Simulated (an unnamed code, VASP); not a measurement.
# BiTeBr in two plane-wave programs, part 2 of 2

One calculation is typed for both programs; each brings its own data sets and cutoff. How far apart do they land?  The cell comes out of the VASP series on this material, whose earlier steps may have relaxed, scaled or displaced it; both programs get it as it stands.

VASP 6.6.1 and the unnamed code.

So far: The starting structure; VASP: relaxation of cell and atoms, r2SCAN with rVV10.

### Step 3. The unnamed code: relaxation of cell and atoms, r2SCAN with rVV10

Level of this step: the unnamed code beside VASP: Kohn-Sham DFT, plane waves, r2SCAN with rVV10 (unnamed code).

The unnamed code runs on its default PAW (the set named soft_2) files.

The same cell, functional, mesh and smearing now go to the unnamed code, which takes its cutoff from its data sets.

Input file input.yaml:

```yaml
crystal:
  lattice:
    - [4.2889649009, 0.0, 0.0]
    - [-2.1444824505, 3.7143525602, 0.0]
    - [0.0, 0.0, 6.6213886049]
  atoms:
    - { symbol: Bi, position: [0.0, 0.0, 0.0069769634] }
    - { symbol: Te, position: [0.3333333333, 0.6666666667, 0.2693359969] }
    - { symbol: Br, position: [0.6666666667, 0.3333333333, 0.7236870397] }
hamiltonian:
  xc: r2scan
  pseudopotentials: { kind: paw }
  dispersion: rvv10
kpoints:
  mp_grid: { grid: [6, 6, 4] }
scf:
  occupations: { method: gaussian, width: 0.03 }
relax:
  f_tol: 0.01
  max_steps: 60
  cell: { stress_tol: 0.05 }
output:
  forces: true
  stress: true
  write_density: true
  write_potential: true
  elf: true
  volumetric_format: npy
```

Launch:

```
$ dft run input.yaml --threads 4 --pin off --max-ram 9216MiB --backend cpu --events-out ev --progress --plain --runs-dir out
```

Numbers of over 12 decimals in the logs are rounded to 6 here.

Log:

```text
Engine: dft, aarch64-unknown-linux-gnu
Pseudopotentials: kind: paw
Pseudopotential: Bi, paw, valence charge 15, recommended cutoff 500 eV (meta_gga), Bi.paw
Pseudopotential: Te, paw, valence charge 16, recommended cutoff 500 eV (meta_gga), Te.paw
Pseudopotential: Br, paw, valence charge 7, recommended cutoff 500 eV (meta_gga), Br.paw
Functional definition: r2SCAN+rVV10
  parameter k0 = 0.174
  parameter k1 = 0.065
  parameter a1 = 4.9479
  exchange = r2scan_x(k0 = k0, k1 = k1, a1 = a1)
  correlation = r2scan_c + rvv10(11.95, 0.0093)
Crystal: 3 atoms, lattice volume = 105.484 Å³
Basis set: ecut = 500 eV, 2683 PW (Γ), exchange–correlation on 144×144×216 points (64 copies of the dense FFT grid, shifted against one another)
Bands: 23, of which v1, the nominal top of the filled ones, is band 19 counted from 1 (18 counted from 0)
Symmetry: 6 space group operations
Space group: P3m1 (ITA 156), of the structure as read, at distance tolerance 4.7e-5 Å
k-points: 24 of 144 (time reversal used)
Non-local potential: Bi, projectors of the file, l = 0: 2, l = 1: 2, l = 2: 2, l = 3: 2
Non-local potential: Te, projectors of the file, l = 0: 2, l = 1: 2, l = 2: 2, l = 3: 2
Non-local potential: Br, projectors of the file, l = 0: 2, l = 1: 2, l = 2: 2
PAW form: soft (Blöchl's): semilocal exchange-correlation on the pseudo side does not see the compensation charge
rVV10 density: all electrons in the spheres
PAW frozen core: Bi, regenerated for the run's functional (the file was generated under x = pbe(κ = 0.804, μ = 0.219515), c = pbe(β = 0.066725))
PAW frozen core: Te, regenerated for the run's functional (the file was generated under x = pbe(κ = 0.804, μ = 0.219515), c = pbe(β = 0.066725))
PAW frozen core: Br, regenerated for the run's functional (the file was generated under x = pbe(κ = 0.804, μ = 0.219515), c = pbe(β = 0.066725))
PAW one-centre angular grid: Bi, 590 points (default); XC on 160 Gauss nodes
PAW one-centre angular grid: Te, 590 points (default); XC on 160 Gauss nodes
PAW one-centre angular grid: Br, 302 points (default); XC on 160 Gauss nodes
Initial density: superposition of atomic densities (neutral atoms: chi_scale 0, normalization atom), corrected by the library's trained network
Initial wavefunctions: pseudopotential atomic-orbital guess
Functional: x = r2scan, c = r2scan + rvv10(b = 11.95, C = 0.0093); τ floored in thin density (d = 2e-4 eV/Å³)
SCF iter   1: F=—  HF=-22193.665288 eV  |F-HF|=—  |Δ(HF+E_count)|=         —  Δρ=3.40e-3  dr2=2.90e-2  dr2_τ=5.59e-3  ethr=1.77e-3  ⟨swp⟩=7.8  Hψ=3071  notcnv=0
preconditioner: auto → Resta (q_TF=auto, 2.301 Å⁻¹)  ε∞=3.7  [insulator: Δε(μ)=1.443 eV  Ē_g=9.345 eV  σ=0.030 eV  W_gap=1.00  n_scr=22 (ndim 8)  ℏωp=15.3 eV  f_vac=0.052  D(μ)=0.00/eV (n_scr^D=0)  ε∞_Penn≈3.7]
SCF iter   2: F=—  HF=-22193.672826 eV  |F-HF|=—  |Δ(HF+E_count)|=   7.54e-3  Δρ=1.77e-3  dr2=5.83e-3  dr2_τ=1.55e-4  ethr=7.64e-5  ⟨swp⟩=2.9  Hψ=945  notcnv=0
SCF iter   3: F=—  HF=-22193.672836 eV  |F-HF|=—  |Δ(HF+E_count)|=   9.96e-6  Δρ=4.38e-4  dr2=2.03e-4  dr2_τ=8.41e-6  ethr=1.53e-5  ⟨swp⟩=2.7  Hψ=1012  notcnv=0
SCF iter   4: F=—  HF=-22193.672872 eV  |F-HF|=—  |Δ(HF+E_count)|=   3.66e-5  Δρ=1.30e-4  dr2=3.88e-5  dr2_τ=6.15e-7  ethr=5.34e-7  ⟨swp⟩=2.0  Hψ=1008  notcnv=0
SCF iter   5: F=—  HF=-22193.672863 eV  |F-HF|=—  |Δ(HF+E_count)|=   8.96e-6  Δρ=4.56e-5  dr2=4.20e-6  dr2_τ=1.25e-7  ethr=1.02e-7  ⟨swp⟩=2.0  Hψ=1007  notcnv=0
SCF iter   6: F=—  HF=-22193.672864 eV  |F-HF|=—  |Δ(HF+E_count)|=   9.07e-7  Δρ=1.73e-5  dr2=3.65e-7  dr2_τ=1.12e-8  ethr=1.10e-8  ⟨swp⟩=2.0  Hψ=743  notcnv=0
SCF iter   7: F=-22193.672865 eV  HF=-22193.672865 eV  |F-HF|=1.35e-9  |Δ(HF+E_count)|=   2.23e-7  Δρ=3.41e-6  dr2=1.79e-8  dr2_τ=4.47e-10  ethr=2.63e-10  ⟨swp⟩=10.5  Hψ=4239  notcnv=0
SCF 1 converged in 7 iterations: F = -22193.672865 eV  dr2 = 1.79e-8
  greatest PAW one-centre occupation: 0.997 electrons in one spin orbital (limit 2), on the Te atom at site 1 (counted from 0), in its partial waves of l = 2
relax step   1: F+E_penalty+E_count = -22193.67286459 eV  Δ(F+E_penalty+E_count) = +0.000e0 eV  max|allowed force component| = 3.547e-2 eV/Å  Δτ_max = 0.0000 Å  P = -0.162 GPa  Ω = 105.484 Å³  (7 SCF iters, dr2 threshold 1.00e-7 eV, accepted)
[...]
relax step   2: F+E_penalty+E_count = -22193.67295343 eV  Δ(F+E_penalty+E_count) = -8.885e-5 eV  max|allowed force component| = 4.896e-2 eV/Å  Δτ_max = 0.0041 Å  P = +0.096 GPa  Ω = 105.072 Å³  energy of the carried Pulay correction = +5.290e-5 eV  (5 SCF iters, dr2 threshold 7.86e-8 eV, accepted)
[...]
relax step   3: F+E_penalty+E_count = -22193.67310714 eV  Δ(F+E_penalty+E_count) = -1.537e-4 eV  max|allowed force component| = 2.241e-3 eV/Å  Δτ_max = 0.0039 Å  P = +0.002 GPa  Ω = 105.113 Å³  energy of the carried Pulay correction = +4.768e-5 eV  (5 SCF iters, dr2 threshold 1.50e-7 eV, accepted)
[...]
relax step   4: F+E_penalty+E_count = -22193.67305838 eV  Δ(F+E_penalty+E_count) = +4.877e-5 eV  max|allowed force component| = 2.115e-3 eV/Å  Δτ_max = 0.0000 Å  P = +0.001 GPa  Ω = 105.113 Å³  stress off target by 8.85e-3 GPa  SCF on the basis re-selected at this cell (its energy is not comparable with the rows above)  (5 SCF iters)
basis re-selected at this cell: Δ(F+E_penalty+E_count) = +4.877e-5 eV, ΔP = -0.000 GPa vs the last step (what re-selecting the basis moved, of the pressure what is left beyond the Pulay correction that the steps carried, after the strain that the cell walked since its last selection, with what the two solves' SCF thresholds leave and, on support functions, any second-order correction that the steps lacked; it is no m [...]
SCF converged after 5 iterations
Free energy (F): -22193.673058 eV
Harris-Foulkes:  -22193.673058 eV  (|F-HF|=1.46e-11)
Internal energy: -22193.673058 eV  (E = F + TS)
E sigma→0 (E₀):  -22193.673058 eV
Fermi energy:    6.728095 eV
--- Per-component energies (eV) ---
  E_band       = -473.429347
  E_kinetic    = 613.072470
  E_local      = -3649.159237  (includes V_loc(G=0)·N_el)
  E_nonlocal   = 322.374029
  E_hartree    = 1647.900277
  E_xc         = -499.951293
  E_vxc        = -381.545001  (∫ρ·V_xc dr)
  E_paw        = -17644.688353  (= ΣΔE_a)
  E_vpaw       = -697.241205  (= ΣTr[D̂ρ^β])
  E_aug_tail   = -0.000144  (compensation charges beyond the density's cutoff)
  E_vtau       = 23.269206  (kinetic-family band-sum trace: ∫τ·v_τ [+ j·A + Jᵃ·Aᵃ] dr)
  E_ewald      = -2984.223017
  E_core_change = 1.002209  (= ΣΔE_core)
  E_smearing   = -0.000000  (= −TS)
  E_closure    = 0.000000  (closes the sum)
  Σ components = -22193.673058   (vs F -22193.673058, Δ=0.00e0)
--- Forces (eV/Å), atoms counted from 1 ---
  atom   1  Bi     0.00000000    -0.00000000     0.00211422
  atom   2  Te     0.00000000    -0.00000000    -0.00074939
  atom   3  Br    -0.00000000     0.00000000    -0.00136684
  max |Σ_I F_I| component: 2.02e-6 eV/Å
--- Stress (GPa, compression-positive) ---
        0.006285       0.000000      -0.000000
        0.000000       0.006285      -0.000000
       -0.000000      -0.000000      -0.008847
  P = ⅓ Tr σ = 0.0012 GPa (0.012 kbar)
--- Band table (eV; the first three rows and the last of 24) ---
  k-point 0: bands = [... 15 lower, 3.9760, 5.1627, 5.2459, 5.2459, 7.8540, 8.5521, 8.5521, 12.9797]
  k-point 1: bands = [... 15 lower, 3.9608, 5.3050, 5.3050, 5.6182, 7.6736, 8.4298, 8.4298, 12.7715]
  k-point 2: bands = [... 15 lower, 3.9465, 5.3658, 5.3658, 6.0089, 7.4473, 8.3092, 8.3092, 12.4907]
  k-point 23: bands = [... 15 lower, 2.2202, 4.6149, 5.0609, 5.4451, 8.3389, 9.3203, 9.6575, 13.4391]
--- Relaxed structure (3 steps of the walk, 3 accepted, 1 SCFs on fresh bases) ---
  F+E_penalty+E_count = -22193.67305838 eV   max|allowed force component| = 2.115e-3 eV/Å   (the final SCF, on the basis selected at the relaxed cell)
  cell:  # Å, volume = 105.1125 Å³
    - [4.283254, 2.882892353183205e-11, -2.5445131199438047e-19]
    - [-2.141627, 3.709406, 4.2824479009811574e-19]
    - [-3.9282695397788594e-19, 5.3661159841468e-19, 6.615706]
  atoms:
    - { symbol: Bi, position: [0, 0, 0.00709625] }
    - { symbol: Te, position: [0.333333, 0.666667, 0.269310] }
    - { symbol: Br, position: [0.666667, 0.333333, 0.723594] }
```

The job ended after 38 s (4 threads of Arm Neoverse N1, shared host; peak memory 0.7 GiB; 2.4 min of CPU time).

### Step 4. Differences

Known differences besides the PAW data sets themselves: VASP keeps PBE cores, the unnamed code makes them for the functional; both relaxations stop at a tolerance, which leaves soft axes loose, and VASP keeps its plane-wave basis; the data sets hold 38 valence electrons in the unnamed code (default PAW (the set named soft_2) files) and 28 in VASP; the cutoff is 500 eV in the unnamed code and 450 eV in VASP; the unnamed code adds a Pulay correction to the stress that steers its cell, VASP none. Total energies have different zeros and are not compared.

Compared:

| quantity | unnamed code | VASP | difference |
| --- | --- | --- | --- |
| volume (Å³) | 105.11 | 105.48 | -0.35 % |
| edge a after relaxation, in the typed setting (Å) | 4.283 | 4.289 | -0.13 % |
| edge c after relaxation, in the typed setting (Å) | 6.616 | 6.621 | -0.09 % |

The walks stopped with 0.00 GPa left in the unnamed code and 0.00 GPa in VASP; each walk ends within a tolerance, so the volume difference is uncertain by about these residues over the bulk modulus, most in soft cells.

### Step 5. Results

```json
{"difference in volume (relaxation of cell and atoms, r2SCAN with rVV10)": "-0.35 %"}
```

In words: The difference in volume is -0.35 % (relaxation of cell and atoms, r2SCAN with rVV10), within the 1.2 % picked in this series as the mark of a large difference, as far as the stopping tolerances let one tell. Differences of this kind measure data sets and numerical settings, not the functional's error against experiment.

[Lines on the potential files, build, host, timing and source positions are cut from VASP's logs without a mark.]

[Logs are printed without paths, hosts, clocks, repeated set-up lines and the standing remarks that a program may print on its own settings, such as how far it seeks lower states.]

[Hosts, paths, dates, database ids (printed as entryN), source tags and the programs' standing remarks are cut or masked in the printed files.]
